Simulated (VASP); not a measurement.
Wanted: the native input for a VASP 6.6.1 run.

| Property | Result |
| --- | --- |
| Task | single point |
| Functional | RPBE |
| Potentials or basis | VASP PAW PBE potentials, release 64 (Se, Zn) |
| Cutoff | 520 eV |
| k mesh | 8 × 8 × 8 |
| Occupations | fermi-dirac, width 0.05 eV |
| Spin | no spin polarisation |
| Dipole correction | no |
| Further INCAR settings | ALGO = Normal; EDIFF = 1e-06; NBANDS = 16 |

The structure of ZnSe (Stilleite) lies in POSCAR:

```
ZnSe
1.0
    0.0000000000      2.9039658524      2.9039658524
    2.9039658524      0.0000000000      2.9039658524
    2.9039658524      2.9039658524      0.0000000000
Se Zn
1 1
Direct
    0.7500000000      0.7500000000      0.7500000000
    0.0000000000      0.0000000000      0.0000000000
```

The input as run:

INCAR

```
ALGO = Normal ; EDIFF = 1E-6
ENCUT = 520 ; GGA = RP
ISIF = 2 ; ISMEAR = -1
LASPH = T ; LCHARG = F
LREAL = F ; LWAVE = F
NBANDS = 16 ; NELM = 100
PREC = Accurate ; SIGMA = 0.05
```

KPOINTS

```
k-points
0
Gamma
  8 8 8
```

Potentials or basis: VASP PAW PBE potentials, release 64 (Se, Zn).

Run with:

```sh
$ cat potpaw_PBE.64/Se/POTCAR potpaw_PBE.64/Zn/POTCAR > POTCAR
$ mpirun -np 1 vasp_std > vasp.out
```

It gave:

* Pressure: 0.2 GPa
* Band gap on the k mesh: 1.17 eV, direct

Caveat: the PAW data sets were made with another functional, which shifts forces and pressure a little.

Wall time 8.3 s on 1 thread of Intel(R) Xeon(R) 6975P-C (Granite Rapids), with other jobs on the host, peak memory 0.18 GiB.
